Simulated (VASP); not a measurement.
# SrVO3: phonons from a supercell, part 4 of 4

How does the lattice of SrVO3 vibrate? The start is a cell from a database of measured crystal structures.

VASP 6.6.1, plane waves and PAW; the level of theory is named at each step.

Still holding for the runs below: Oxides and halides of V are often magnetic insulators, and a metal at this level, without U or exact exchange, may be an artefact.

So far. Step 2 (Relax the host): The run ended after 3 ionic steps, 0.008 eV below its first step, once forces and stress met EDIFFG = -0.02. Step 3 (Tight relaxation): The run ended after 3 ionic steps, 0.001 eV below its first step, once forces and stress met EDIFFG = -0.002.

## (4) Force constants in the supercell (continued)

Level of this step: PBEsol, spin-polarised from a ferromagnetic start; plane waves and PAW (Sr_sv, V_sv, O) (VASP).

OUTCAR, selected parts (step 4):

```text
  LATTYP: Found a simple cubic cell.
 ALAT       =     7.6276308424

The static configuration has the point symmetry O_h .

 Found     10 irreducible k-points:

   k-points           NKPTS =     10   k-points in BZ     NKDIM =     10   number of bands    NBANDS=    192

   dimension x,y,z NGX =    56 NGY =   56 NGZ =   56
   dimension x,y,z NGXF=   112 NGYF=  112 NGZF=  112

   ENCUT  =  480.0 eV  35.28 Ry    5.94 a.u.  13.63 13.63 13.63*2*pi/ulx,y,z

   NELECT =     328.0000    total number of electrons

 E-fermi :   6.5153

 spin component 1
 k-point     1 :       0.0000    0.0000    0.0000
  band No.  band energies     occupation
    ...
    162       5.3759      1.00000
    163       5.3759      1.00000
    164       5.5135      1.00000
    165       5.5137      1.00000
    166       5.5137      1.00000
    167       7.3924     -0.00000
    168       7.3924     -0.00000
    169       7.3948     -0.00000
    170       7.3950     -0.00000
    171       7.3968     -0.00000
    ...

 k-point     2 :       0.2500    0.0000    0.0000
  band No.  band energies     occupation
    ...
    162       5.4929      1.00000
    163       5.7980      1.00000
    164       5.7981      1.00000
    165       5.8812      1.00003
    166       5.8813      1.00004
    167       7.1664     -0.00002
    168       7.1665     -0.00002
    169       7.1787     -0.00001
    170       7.1788     -0.00001
    171       7.3940     -0.00000
    ...

 k-point     3 :       0.5000    0.0000    0.0000
  band No.  band energies     occupation
    ...
    158       3.6262      1.00000
    159       4.2662      1.00000
    160       4.2662      1.00000
    161       5.4435      1.00000
    162       5.4437      1.00000
    163       6.5568      0.32856
    164       6.5569      0.32818
    165       6.5573      0.32644
    166       6.5573      0.32629
    167       6.5781      0.24799
    ...

 k-point     4 :       0.2500    0.2500    0.0000
  band No.  band energies     occupation
    ...
    162       5.8566      1.00002
    163       5.8665      1.00002
    164       5.8665      1.00002
    165       6.0225      1.00136
    166       6.1345      1.01077
    167       7.1344     -0.00005
    168       7.1759     -0.00002
    169       7.1760     -0.00002
    170       7.1763     -0.00002
    171       7.1766     -0.00002
    ...

  energy-cutoff  :      480.00
  volume of cell :      443.78
      direct lattice vectors                 reciprocal lattice vectors
     7.627630842  0.000000000  0.000000000     0.131102307  0.000000000  0.000000000
     0.000000000  7.627630842  0.000000000     0.000000000  0.131102307  0.000000000
     0.000000000  0.000000000  7.627630842     0.000000000  0.000000000  0.131102307

 POSITION                                       TOTAL-FORCE (eV/Angst)
 -----------------------------------------------------------------------------------
      1.90691      1.90691      1.90691         0.003470      0.003470      0.001489
      1.90691      1.90691      5.72072         0.003404      0.003404     -0.004704
      1.90691      5.72072      1.90691         0.003470     -0.003470      0.001489
      1.90691      5.72072      5.72072         0.003404     -0.003404     -0.004704
      5.72072      1.90691      1.90691        -0.003470      0.003470      0.001489
      5.72072      1.90691      5.72072        -0.003404      0.003404     -0.004704
      5.72072      5.72072      1.90691        -0.003470     -0.003470      0.001489
      5.72072      5.72072      5.72072        -0.003404     -0.003404     -0.004704
      0.00000      0.00000      0.00000        -0.000000      0.000000     -0.036053
      0.00000      0.00000      3.81382        -0.000000      0.000000     -0.025184
      0.00000      3.81382      0.00000        -0.000000      0.000000     -0.003387
      0.00000      3.81382      3.81382        -0.000000      0.000000     -0.002842
      3.81382      0.00000      0.00000        -0.000000      0.000000     -0.003387
      3.81382      0.00000      3.81382        -0.000000      0.000000     -0.002842
      3.81382      3.81382      0.00000        -0.000000      0.000000     -0.000616
      3.81382      3.81382      3.81382        -0.000000      0.000000      0.000388
      0.00000      0.00000      1.89191        -0.000000      0.000000      0.277052
      0.00000      0.00000      5.72072        -0.000000      0.000000     -0.045439
      0.00000      3.81382      1.90691        -0.000000      0.000000     -0.013444
      0.00000      3.81382      5.72072        -0.000000      0.000000      0.014384
      3.81382      0.00000      1.90691        -0.000000      0.000000     -0.013444
      3.81382      0.00000      5.72072        -0.000000      0.000000      0.014384
      3.81382      3.81382      1.90691        -0.000000      0.000000      0.000974
      3.81382      3.81382      5.72072        -0.000000      0.000000     -0.001605
      0.00000      1.90691      0.00000        -0.000000      0.015824     -0.017855
      0.00000      1.90691      3.81382        -0.000000     -0.019887     -0.018076
      0.00000      5.72072      0.00000        -0.000000     -0.015824     -0.017855
      0.00000      5.72072      3.81382        -0.000000      0.019887     -0.018076
      3.81382      1.90691      0.00000        -0.000000     -0.001874     -0.000255
[...]
5.720723  0.000000  3.813815     0.204124    0.000000    0.000000
      5.720723  3.813815  0.000000     0.204124    0.000000   -0.000000
      5.720723  3.813815  3.813815    -0.204124   -0.000000    0.000000

   2 f  =   20.393247 THz   128.134550 2PiTHz  680.245500 cm-1    84.339655 meV
             X         Y         Z           dx          dy          dz
      1.906908  1.906908  1.906908     0.000000    0.000000   -0.000000
      1.906908  1.906908  5.720723     0.000000    0.000000    0.000000
      1.906908  5.720723  1.906908    -0.000000    0.000000    0.000000
      1.906908  5.720723  5.720723     0.000000    0.000000    0.000000
      5.720723  1.906908  1.906908     0.000000    0.000000   -0.000000
      5.720723  1.906908  5.720723     0.000000   -0.000000    0.000000
      5.720723  5.720723  1.906908     0.000000   -0.000000    0.000000
      5.720723  5.720723  5.720723     0.000000    0.000000    0.000000
      0.000000  0.000000  0.000000     0.000000   -0.000000    0.000000
      0.000000  0.000000  3.813815     0.000000   -0.000000   -0.000000
      0.000000  3.813815  0.000000    -0.000000   -0.000000    0.000000
      0.000000  3.813815  3.813815    -0.000000   -0.000000   -0.000000
      3.813815  0.000000  0.000000     0.000000    0.000000   -0.000000
      3.813815  0.000000  3.813815     0.000000    0.000000   -0.000000
      3.813815  3.813815  0.000000     0.000000   -0.000000   -0.000000
      3.813815  3.813815  3.813815     0.000000   -0.000000   -0.000000
      0.000000  0.000000  1.906908     0.000000   -0.000000    0.228881
      0.000000  0.000000  5.720723    -0.000000   -0.000000   -0.228881
      0.000000  3.813815  1.906908    -0.000000    0.000000    0.261953
      0.000000  3.813815  5.720723     0.000000   -0.000000   -0.261953
      3.813815  0.000000  1.906908    -0.000000   -0.000000   -0.261953
      3.813815  0.000000  5.720723     0.000000    0.000000    0.261953
      3.813815  3.813815  1.906908     0.000000   -0.000000   -0.228881
      3.813815  3.813815  5.720723    -0.000000    0.000000    0.228881
      0.000000  1.906908  0.000000     0.000000   -0.061226    0.000000
      0.000000  1.906908  3.813815     0.000000   -0.028154    0.000000
      0.000000  5.720723  0.000000    -0.000000    0.061226   -0.000000
      0.000000  5.720723  3.813815     0.000000    0.028154    0.000000
      3.813815  1.906908  0.000000    -0.000000    0.028154   -0.000000
      3.813815  1.906908  3.813815     0.000000    0.061226   -0.000000
      3.813815  5.720723  0.000000    -0.000000   -0.028154   -0.000000
      3.813815  5.720723  3.813815     0.000000   -0.061226   -0.000000
      1.906908  0.000000  0.000000     0.200726   -0.000000   -0.000000
      1.906908  0.000000  3.813815    -0.290107    0.000000    0.000000
      1.906908  3.813815  0.000000     0.290107    0.000000   -0.000000
      1.906908  3.813815  3.813815    -0.200726    0.000000    0.000000
      5.720723  0.000000  0.000000    -0.200726   -0.000000   -0.000000
      5.720723  0.000000  3.813815     0.290107    0.000000   -0.000000
      5.720723  3.813815  0.000000    -0.290107   -0.000000    0.000000
      5.720723  3.813815  3.813815     0.200726    0.000000   -0.000000

   3 f  =   20.393247 THz   128.134550 2PiTHz  680.245500 cm-1    84.339655 meV
             X         Y         Z           dx          dy          dz
      1.906908  1.906908  1.906908     0.000000    0.000000    0.000000
      1.906908  1.906908  5.720723     0.000000   -0.000000    0.000000
      1.906908  5.720723  1.906908     0.000000   -0.000000    0.000000
      1.906908  5.720723  5.720723    -0.000000    0.000000    0.000000
      5.720723  1.906908  1.906908    -0.000000   -0.000000    0.000000
      5.720723  1.906908  5.720723    -0.000000    0.000000    0.000000
      5.720723  5.720723  1.906908    -0.000000    0.000000    0.000000
      5.720723  5.720723  5.720723     0.000000   -0.000000    0.000000
      0.000000  0.000000  0.000000    -0.000000    0.000000   -0.000000
      0.000000  0.000000  3.813815     0.000000    0.000000    0.000000
      0.000000  3.813815  0.000000     0.000000   -0.000000    0.000000
      0.000000  3.813815  3.813815     0.000000   -0.000000    0.000000
      3.813815  0.000000  0.000000    -0.000000    0.000000   -0.000000
      3.813815  0.000000  3.813815    -0.000000    0.000000    0.000000
      3.813815  3.813815  0.000000    -0.000000   -0.000000    0.000000
      3.813815  3.813815  3.813815    -0.000000   -0.000000    0.000000
      0.000000  0.000000  1.906908    -0.000000   -0.000000    0.146651
      0.000000  0.000000  5.720723    -0.000000   -0.000000   -0.146651
      0.000000  3.813815  1.906908    -0.000000    0.000000   -0.190655
      0.000000  3.813815  5.720723     0.000000    0.000000    0.190655
      3.813815  0.000000  1.906908    -0.000000   -0.000000    0.190655
      3.813815  0.000000  5.720723    -0.000000   -0.000000   -0.190655
      3.813815  3.813815  1.906908     0.000000    0.000000   -0.146651
      3.813815  3.813815  5.720723     0.000000   -0.000000    0.146651
      0.000000  1.906908  0.000000    -0.000000   -0.014574    0.000000
      0.000000  1.906908  3.813815    -0.000000   -0.351880   -0.000000
      0.000000  5.720723  0.000000     0.000000    0.014574    0.000000
      0.000000  5.720723  3.813815     0.000000    0.351880   -0.000000
    [... 5040 further lines ...]
      5.720723  0.000000  3.813815    -0.043247    0.091040    0.000101
      5.720723  3.813815  0.000000    -0.043247    0.091040    0.000101
      5.720723  3.813815  3.813815    -0.043247    0.091040    0.000101

 ELASTIC MODULI CONTR FROM IONIC RELAXATION (kBar)
 Direction    XX          YY          ZZ          XY          YZ          ZX
 --------------------------------------------------------------------------------
 XX           0.0000      0.0000      0.0000      0.0000      0.0000      0.0000
 YY           0.0000      0.0000      0.0000      0.0000      0.0000      0.0000
 ZZ           0.0000      0.0000      0.0000      0.0000      0.0000      0.0000
 XY           0.0000      0.0000      0.0000      0.0000      0.0000      0.0000
 YZ           0.0000      0.0000      0.0000      0.0000      0.0000      0.0000
 ZX           0.0000      0.0000      0.0000      0.0000      0.0000      0.0000
 --------------------------------------------------------------------------------

[... 1 part as in an earlier step ...]

[... 11 further parts left out ...]
```

The magnetic state follows from one typed start and may not be the lowest. The last energy, forces, stress and levels in OUTCAR belong to the last displaced cell, not to the cell of POSCAR.

Numbers from this step:

```
electrons          : 328
lowest frequency   : -4.22e-6 cm⁻¹
highest frequency  : 766.6 cm⁻¹
dynamically stable : yes
zero point energy  : 63.56 meV/atom
heat capacity 300  : 19.55 J/K/mol of atoms
entropy 300        : 19.49 J/K/mol of atoms
```

No long-range dipole term. The phonon branches at the labelled points (cm⁻¹):

```tsv
point	branch 1	branch 2	branch 3	branch 4	branch 12	branch 13	branch 14	branch 15
Γ	0	0	0	163	364	581	581	581
0.53 of the way	89	89	133	169	458	567	567	582
X	115	115	165	172	534	553	553	572
0.53 of the way	107	114	126	187	515	529	533	642
M	114	116	116	166	497	514	528	680
0.47 of the way	85	106	133	181	471	540	550	621
Γ	0	0	0	163	364	581	581	581
0.47 of the way	106	106	116	216	460	547	547	639
R	146	146	146	155	478	593	593	767
0.47 of the way	110	128	135	228	503	547	551	688
X	115	115	165	172	534	553	553	572
jump to M	114	116	116	166	497	514	528	680
0.53 of the way	133	134	134	160	487	562	565	726
R	146	146	146	155	478	593	593	767
```

The phonon density of states has structure finer than the step of the table below, so its rows give means over 25 cm⁻¹, whole bins alone (the curve runs from -11.3 to 791 cm⁻¹). Peaks (cm⁻¹: height): 124.8: 0.0793, 215.6: 0.0396, 295.6: 0.0289, 362.3: 0.132, 453.1: 0.0304, 497.1: 0.0317, 545.1: 0.0701.

The phonon density of states by frequency; means over each step:

```tsv
frequency (cm⁻¹)	phonon density of states (states/cm⁻¹/cell)
25	6.0e-4
50	0.00217
75	0.00743
100	0.0377
125	0.0637
150	0.00921
175	0.0229
200	0.0287
225	0.0345
250	0.0194
275	0.0169
300	0.0205
325	0.0101
350	0.0331
375	0.0624
400	0.0200
425	0.0201
450	0.0254
475	0.0191
500	0.0212
525	0.0244
550	0.0491
575	0.0132
600	0.00902
625	0.00811
650	0.00732
675	0.00674
700	0.00376
725	0.00218
750	0.00104
775	5.9e-5
```

Heat capacity at constant volume against temperature:

```tsv
temperature (K)	heat capacity at constant volume (J/K/mol of atoms)
0	0
25	0.411
50	2.67
75	5.20
100	7.65
125	9.97
150	12.1
200	15.5
225	16.8
250	17.9
275	18.8
300	19.5
325	20.2
350	20.7
375	21.2
400	21.6
425	21.9
450	22.2
475	22.5
525	22.9
550	23.0
575	23.2
600	23.3
625	23.4
650	23.6
675	23.6
700	23.7
725	23.8
750	23.9
775	23.9
800	24.0
850	24.1
875	24.2
900	24.2
925	24.2
950	24.3
975	24.3
1000	24.3
```

Table of vibrational entropy by temperature:

```tsv
temperature (K)	vibrational entropy (J/K/mol of atoms)
0	0
25	0.105
50	1.02
75	2.59
100	4.42
125	6.38
150	8.39
200	12.4
225	14.3
250	16.1
275	17.8
300	19.5
325	21.1
350	22.6
375	24.0
400	25.4
425	26.7
450	28.0
475	29.2
525	31.5
550	32.6
575	33.6
600	34.6
625	35.5
650	36.4
675	37.3
700	38.2
725	39.0
750	39.8
775	40.6
800	41.4
850	42.8
875	43.5
900	44.2
925	44.9
950	45.5
975	46.2
1000	46.8
```

## (5) Summary of results

```
highest frequency : 767 cm⁻¹
lowest frequency  : -4.2e-6 cm⁻¹
zero point energy : 63.6 meV/atom
heat capacity 300 : 19.5 J/K/mol of atoms
entropy 300       : 19.5 J/K/mol of atoms
```

The spectrum reaches 767 cm⁻¹, and its lowest point lies at 0 cm⁻¹. No mode is imaginary, so the structure is a local minimum as far as this supercell can tell. Frequencies between the wave vectors that fit the supercell are interpolated.

Measured cost of the runs behind these results (VASP, PBEsol, spin-polarised, SrVO3), all on 4 MPI ranks of AMD EPYC 9R45 (Zen 5), shared host:

| run | atoms | k-mesh | cutoff | wall time |
| --- | --- | --- | --- | --- |
| cell relaxation | 5 | 5×5×5 | 520 eV | 18 s |
| cell relaxation | 5 | 9×9×9 | 480 eV | 51 s |
| finite displacements | 40 | 4×4×4 | 480 eV | 1.9 h |

[Lines on the potential files, build, host, timing and source positions are cut from VASP's logs without a mark.]

[Logs are printed without paths, hosts, clocks, repeated set-up lines and the standing remarks that a program may print on its own settings, such as how far it seeks lower states.]

[Hosts, paths, dates, database ids (printed as entryN), source tags and the programs' standing remarks are cut or masked in the printed files.]

[Runs that stopped without an error message from VASP are left out.]
